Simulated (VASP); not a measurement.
# BaAlSiH (P3m1) in VASP: a series of runs, part 3 of 3

VASP 6.6.1. Earlier steps stand in the parts before.

## 4. Single point, LDA (strain +0.1125 x Voigt [1, 1, 0, 0, 0, 0], atoms carried along)

File INCAR:

```
PREC = Accurate ; ENCUT = 520
EDIFF = 1E-6 ; ISMEAR = 0
SIGMA = 0.05 ; LREAL = F
LASPH = T ; NELM = 100
ALGO = Normal ; ISIF = 2
LWAVE = F ; LCHARG = F
GGA = CA ; NBANDS = 17
```

File KPOINTS:

```
regular mesh
0
Gamma
  9 9 6
```

File POSCAR:

```
BaAlSiH
1.0
    4.8218281164      0.0000000000      0.0000000000
   -2.4109140582      4.1758256415      0.0000000000
    0.0000000000      0.0000000000      5.2625520000
Ba Al Si H
1 1 1 1
Direct
    1.0000000000      0.0000000000      0.0004360000
    0.6666666667      0.3333333333      0.4652480000
    0.3333333333      0.6666666667      0.5423070000
    0.6666666667      0.3333333333      0.1349100000
```

Potentials or basis: VASP PAW LDA potentials, release 64 (Ba_sv, Al, Si, H).

Run with:

```sh
$ cat potpaw_LDA.64/Ba_sv/POTCAR potpaw_LDA.64/Al/POTCAR potpaw_LDA.64/Si/POTCAR potpaw_LDA.64/H/POTCAR > POTCAR
$ mpirun -np 1 vasp_std > vasp.out
```

OUTCAR:

```text
PREC = Accurate
   ENCUT = 520
   EDIFF = 1E-6
   ISMEAR = 0
   LREAL = F
   LASPH = T
   NELM = 100
   ISIF = 2
   GGA = CA

 ion  position               nearest neighbor table
   1  0.000  0.000  0.000-   3 3.68   3 3.68   3 3.68   2 3.71   2 3.71   2 3.71   2 3.96   2 3.96
                             2 3.96
   2  0.667  0.333  0.465-   4 1.74   3 2.81   3 2.81   3 2.81   1 3.71   1 3.71   1 3.71   1 3.96
                             1 3.96   1 3.96
   3  0.333  0.667  0.542-   2 2.81   2 2.81   2 2.81   1 3.68   1 3.68   1 3.68
   4  0.667  0.333  0.135-   2 1.74

  LATTYP: Found a hexagonal cell.
 ALAT       =     4.8218281164
 C/A-ratio  =     1.0914018237

  Lattice vectors:

 A1 = (   4.8218281164,   0.0000000000,   0.0000000000)
 A2 = (  -2.4109140582,   4.1758256415,   0.0000000000)
 A3 = (   0.0000000000,   0.0000000000,   5.2625520000)

Analysis of symmetry for initial positions (statically):
=====================================================================
 Subroutine PRICEL returns:
 Original cell was already a primitive cell.

 Routine SETGRP: Setting up the symmetry group for a
 hexagonal supercell.

 Subroutine GETGRP returns: Found  6 space group operations
 (whereof  6 operations were pure point group operations)
 out of a pool of 24 trial point group operations.

The static configuration has the point symmetry C_3v.

Analysis of symmetry for dynamics (positions and initial velocities):
=====================================================================
 Subroutine PRICEL returns:
 Original cell was already a primitive cell.

 Routine SETGRP: Setting up the symmetry group for a
 hexagonal supercell.

 Subroutine GETGRP returns: Found  6 space group operations
 (whereof  6 operations were pure point group operations)
 out of a pool of 24 trial point group operations.

The dynamic configuration has the point symmetry C_3v.
[... 117 lines left out ...]
   EFERMI =   0.00;   METHOD = LEGACY
   ISMEAR =     0;   SIGMA  =   0.05  broadening in eV -4-tet -1-fermi 0-gaus
   EFERMI_NEDOS =   21; number of points for ismear=-14 and -15
   IALGO  =     38    algorithm
   IMIX   =      4    mixing-type and parameters
     AMIX     =   0.40;   BMIX     =  1.00
     AMIX_MAG =   1.60;   BMIX_MAG =  1.00
  volume/ion in A,a.u.               =      26.49       178.77
  Fermi-wavevector in a.u.,A,eV,Ry     =   0.906669  1.713356 11.184655  0.822049
  Thomas-Fermi vector in A             =   2.030385
   LORBIT       =      0    0 simple, 1 ext, 2 COOP (PROOUT), +10 PAW based schemes
   GGA     = CA    functional components
   LHFCALC =     F    Hartree Fock is set to
   AEXX    =    0.0000 exact exchange contribution
   IVDW    =     0    specifies the selected vdW correction
   LEPSILON=     F    determine dielectric tensor
   LRPA    =     F    only Hartree local field effects (RPA)
 non-spin polarized calculation
 Gauss-broadening in eV      SIGMA  =   0.05
  energy-cutoff  :      520.00
  volume of cell :      105.96
 maximum number of plane-waves:      2871
   NGX = 17   NGY = 17   NGZ = 19

 number of electron      17.9999999 magnetization

 Free energy of the ion-electron system (eV)
  ---------------------------------------------------
  ext. energy  EPLUGINS =         0.00000000
  ---------------------------------------------------
  free energy    TOTEN  =       -16.70892260 eV

  energy without entropy =      -16.70891366  energy(sigma->0) =      -16.70891813

 E-fermi :   2.3532     XC(G=0):  -8.5844

 val. band max:        2.2483684733   @ k =   0.0000   0.1111   0.3333
 cond. band min:       2.4350827018   @ k =   0.0000   0.0000   0.0000
 fundamental gap:      0.1867142285
 Fermi energy:         2.3531520960

 k-point     1 :       0.0000    0.0000    0.0000
  band No.  band energies     occupation
      1     -25.5024      2.00000
      2     -10.7523      2.00000
      3     -10.6016      2.00000
      4     -10.6016      2.00000
      5      -5.6031      2.00000
      6      -1.6950      2.00000
[... 457 lines left out ...]
      4     -10.6395      2.00000
      5      -4.8714      2.00000
      6      -2.4847      2.00000
[... 9 lines left out ...]
     16       7.1830      0.00000
     17       7.8440      0.00000

 [... further k-points ...]
[... 5 lines left out ...]
  --------------------------------------------------------------------------------------
  -------------------------------------------------------------------------------------
  Total       -7.6954533     -7.6954533     -3.3409582     -0.0000000      0.0000000      0.0000000
  in kB     -116.3574801   -116.3574801    -50.5162545     -0.0000000      0.0000000      0.0000000
  external PRESSURE =     -94.4104049 kB  Pullay stress =       0.0000000 kB

 VOLUME and BASIS-vectors are now :
 -----------------------------------------------------------------------------
  energy-cutoff  :      520.00
  volume of cell :      105.96
      direct lattice vectors                 reciprocal lattice vectors
     4.821828116  0.000000000  0.000000000     0.207390221  0.119736800  0.000000000
    -2.410914058  4.175825642  0.000000000     0.000000000  0.239473600  0.000000000
     0.000000000  0.000000000  5.262552000     0.000000000  0.000000000  0.190021875

 POSITION                                       TOTAL-FORCE (eV/Angst)
 -----------------------------------------------------------------------------------
      0.00000      0.00000      0.00229        -0.000000     -0.000000     -0.038252
      2.41091      1.39194      2.44839        -0.000000     -0.000000     -0.005461
     -0.00000      2.78388      2.85392         0.000000      0.000000      0.070145
      2.41091      1.39194      0.70997         0.000000     -0.000000     -0.026432
 -----------------------------------------------------------------------------------
    total drift:                                0.000000     -0.000000      0.000493

  FREE ENERGIE OF THE ION-ELECTRON SYSTEM (eV)
  ---------------------------------------------------
  free  energy   TOTEN  =       -16.7089225994 eV

  energy  without entropy=      -16.7089136558  energy(sigma->0) =      -16.70891813
```

stdout:

```text
POSCAR found type information on POSCAR BaAlSiH
 POSCAR found :  4 types and       4 ions
 scaLAPACK will be used
 LDA part: xc-table for (Slater(with rela. corr.)+CA(PZ))
 , standard interpolation
 POSCAR, INCAR and KPOINTS ok, starting setup
 FFT: planning ... GRIDC
 FFT: planning ... GRID_SOFT
 FFT: planning ... GRID
 WAVECAR not read
 entering main loop
```

Wall time 46 s (1 thread of Intel Xeon Platinum 8488C (Sapphire Rapids), shared host); peak memory 0.27 GiB.

Results:

```yaml
Free_energy: -16.7089 eV
Pressure: -9.4 GPa
Largest_force: 0.070 eV/Å
Band_gap_on_the_k_mesh: 0.19 eV, indirect (least direct gap 0.51 eV)
```

Forces on the atoms (eV/Å):
```
Ba   0.000  0.000 -0.038
Al   0.000  0.000 -0.005
Si   0.000  0.000  0.070
H    0.000  0.000 -0.026
```

Levels at points of the mesh, in eV from the valence-band top:
```csv
k point,band 7,band 8,band 9,band 10,band 11,band 12
"(0.00, 0.00, 0.00)",-0.60,-0.60,-0.32,0.19,2.63,2.63
"(0.00, 0.00, 0.50)",-0.45,-0.24,-0.24,0.64,1.38,1.38
```

Caveat: spin-orbit coupling is left out, which moves the levels of the heavy elements; an odd mesh through Γ misses points on the zone boundary, where band edges often lie.

## 5. Single point, LDA (strain +0.1500 x Voigt [1, 1, 0, 0, 0, 0], atoms carried along)

File INCAR:

```
SYSTEM = BaAlSiH
PREC = Accurate
ENCUT = 520
EDIFF = 1E-6
ISMEAR = 0
SIGMA = 0.05
LREAL = .False.
LASPH = .True.
NELM = 100
ALGO = Normal
ISIF = 2
LWAVE = .False.
LCHARG = .False.
GGA = CA
NBANDS = 17
```

File KPOINTS:

```
Automatic mesh
0
Gamma
  9 9 6
  0 0 0
```

Changes to POSCAR since step 4:

```diff
@@ -2,4 +2,4 @@
 1.0
-    4.8218281164      0.0000000000      0.0000000000
-   -2.4109140582      4.1758256415      0.0000000000
+    4.9843616484      0.0000000000      0.0000000000
+   -2.4921808242      4.3165838092      0.0000000000
     0.0000000000      0.0000000000      5.2625520000
```

Potentials or basis: VASP PAW LDA potentials, release 64 (Ba_sv, Al, Si, H).

Run with:

```sh
$ cat potpaw_LDA.64/Ba_sv/POTCAR potpaw_LDA.64/Al/POTCAR potpaw_LDA.64/Si/POTCAR potpaw_LDA.64/H/POTCAR > POTCAR
$ mpirun -np 1 vasp_std > vasp.out
```

OUTCAR:

```text
SYSTEM = BaAlSiH
   PREC = Accurate
   ENCUT = 520
   EDIFF = 1E-6
   ISMEAR = 0
   LREAL = .False.
   LASPH = .True.
   NELM = 100
   ISIF = 2
   GGA = CA

 ion  position               nearest neighbor table
   1  0.000  0.000  0.000-   3 3.75   3 3.75   3 3.75   2 3.78   2 3.78   2 3.78   2 4.03   2 4.03
                             2 4.03
   2  0.667  0.333  0.465-   4 1.74   3 2.91   3 2.91   3 2.91   1 3.78   1 3.78   1 3.78   1 4.03
                             1 4.03   1 4.03
   3  0.333  0.667  0.542-   2 2.91   2 2.91   2 2.91   1 3.75   1 3.75   1 3.75
   4  0.667  0.333  0.135-   2 1.74

[... 683 lines left out ...]
  --------------------------------------------------------------------------------------
  -------------------------------------------------------------------------------------
  Total       -8.6964116     -8.6964116     -3.6566066      0.0000000      0.0000000      0.0000000
  in kB     -123.0564966   -123.0564966    -51.7419389      0.0000000      0.0000000      0.0000000
  external PRESSURE =     -99.2849773 kB  Pullay stress =       0.0000000 kB

 VOLUME and BASIS-vectors are now :
 -----------------------------------------------------------------------------
  energy-cutoff  :      520.00
  volume of cell :      113.23
      direct lattice vectors                 reciprocal lattice vectors
     4.984361648  0.000000000  0.000000000     0.200627497  0.115832339  0.000000000
    -2.492180824  4.316583809  0.000000000     0.000000000  0.231664678  0.000000000
     0.000000000  0.000000000  5.262552000     0.000000000  0.000000000  0.190021875

 POSITION                                       TOTAL-FORCE (eV/Angst)
 -----------------------------------------------------------------------------------
      0.00000      0.00000      0.00229        -0.000000     -0.000000     -0.066193
      2.49218      1.43886      2.44839        -0.000000     -0.000000     -0.021239
     -0.00000      2.87772      2.85392         0.000000      0.000000      0.077766
      2.49218      1.43886      0.70997         0.000000     -0.000000      0.009666
 -----------------------------------------------------------------------------------
    total drift:                                0.000000     -0.000000      0.000568

  FREE ENERGIE OF THE ION-ELECTRON SYSTEM (eV)
  ---------------------------------------------------
  free  energy   TOTEN  =       -16.1643960664 eV

  energy  without entropy=      -16.1640717370  energy(sigma->0) =      -16.16423390
```

Wall time 61 s (1 thread of Intel Xeon Platinum 8488C (Sapphire Rapids), shared host); peak memory 0.3 GiB.

Results:

- Free energy: -16.1644 eV
- Pressure: -9.9 GPa
- Largest force: 0.078 eV/Å
- Band gap on the k mesh: none (metal or under the smearing width)

Forces in eV/Å, atoms in the order of the input:
```
Ba   0.000  0.000 -0.066
Al   0.000  0.000 -0.021
Si   0.000  0.000  0.078
H    0.000  0.000  0.010
```

Levels at points of the mesh, in eV from the Fermi level:
```
           k point  band 7  band 8  band 9  band 10  band 11  band 12
(0.00, 0.00, 0.00)   -0.72   -0.72   -0.32    -0.14     2.36     2.36
(0.00, 0.00, 0.50)   -0.88   -0.35   -0.35     0.40     1.16     1.16
```

Spin-orbit coupling is left out, which matters for the levels of Ba.

## 6. The runs side by side

```tsv
cell	gap on the mesh (eV)	pressure (GPa)	largest force (eV/Å)
strain -0.1500 x Voigt [1, 1, 0, 0, 0, 0], atoms carried along	none	32.8	0.92
strain -0.1125 x Voigt [1, 1, 0, 0, 0, 0], atoms carried along	0.36	18.9	0.42
strain +0.1125 x Voigt [1, 1, 0, 0, 0, 0], atoms carried along	0.19	-9.4	0.07
strain +0.1500 x Voigt [1, 1, 0, 0, 0, 0], atoms carried along	none	-9.9	0.08
```

Alike in all rows: task single point; level LDA; potentials or basis VASP PAW LDA potentials, release 64 (Ba_sv, Al, Si, H); no spin polarisation; k mesh 9 × 9 × 6; cutoff (eV) 520; smearing gaussian 0.05 eV.

Caveats: so large a pressure means that the cell lies far from this level's equilibrium, or that cutoff or potentials fall short (some runs); spin-orbit coupling is left out, which moves the levels of the heavy elements (some runs); an odd mesh through Γ misses points on the zone boundary, where band edges often lie (some runs).

Absolute energies hang on the potentials; compare differences alone.
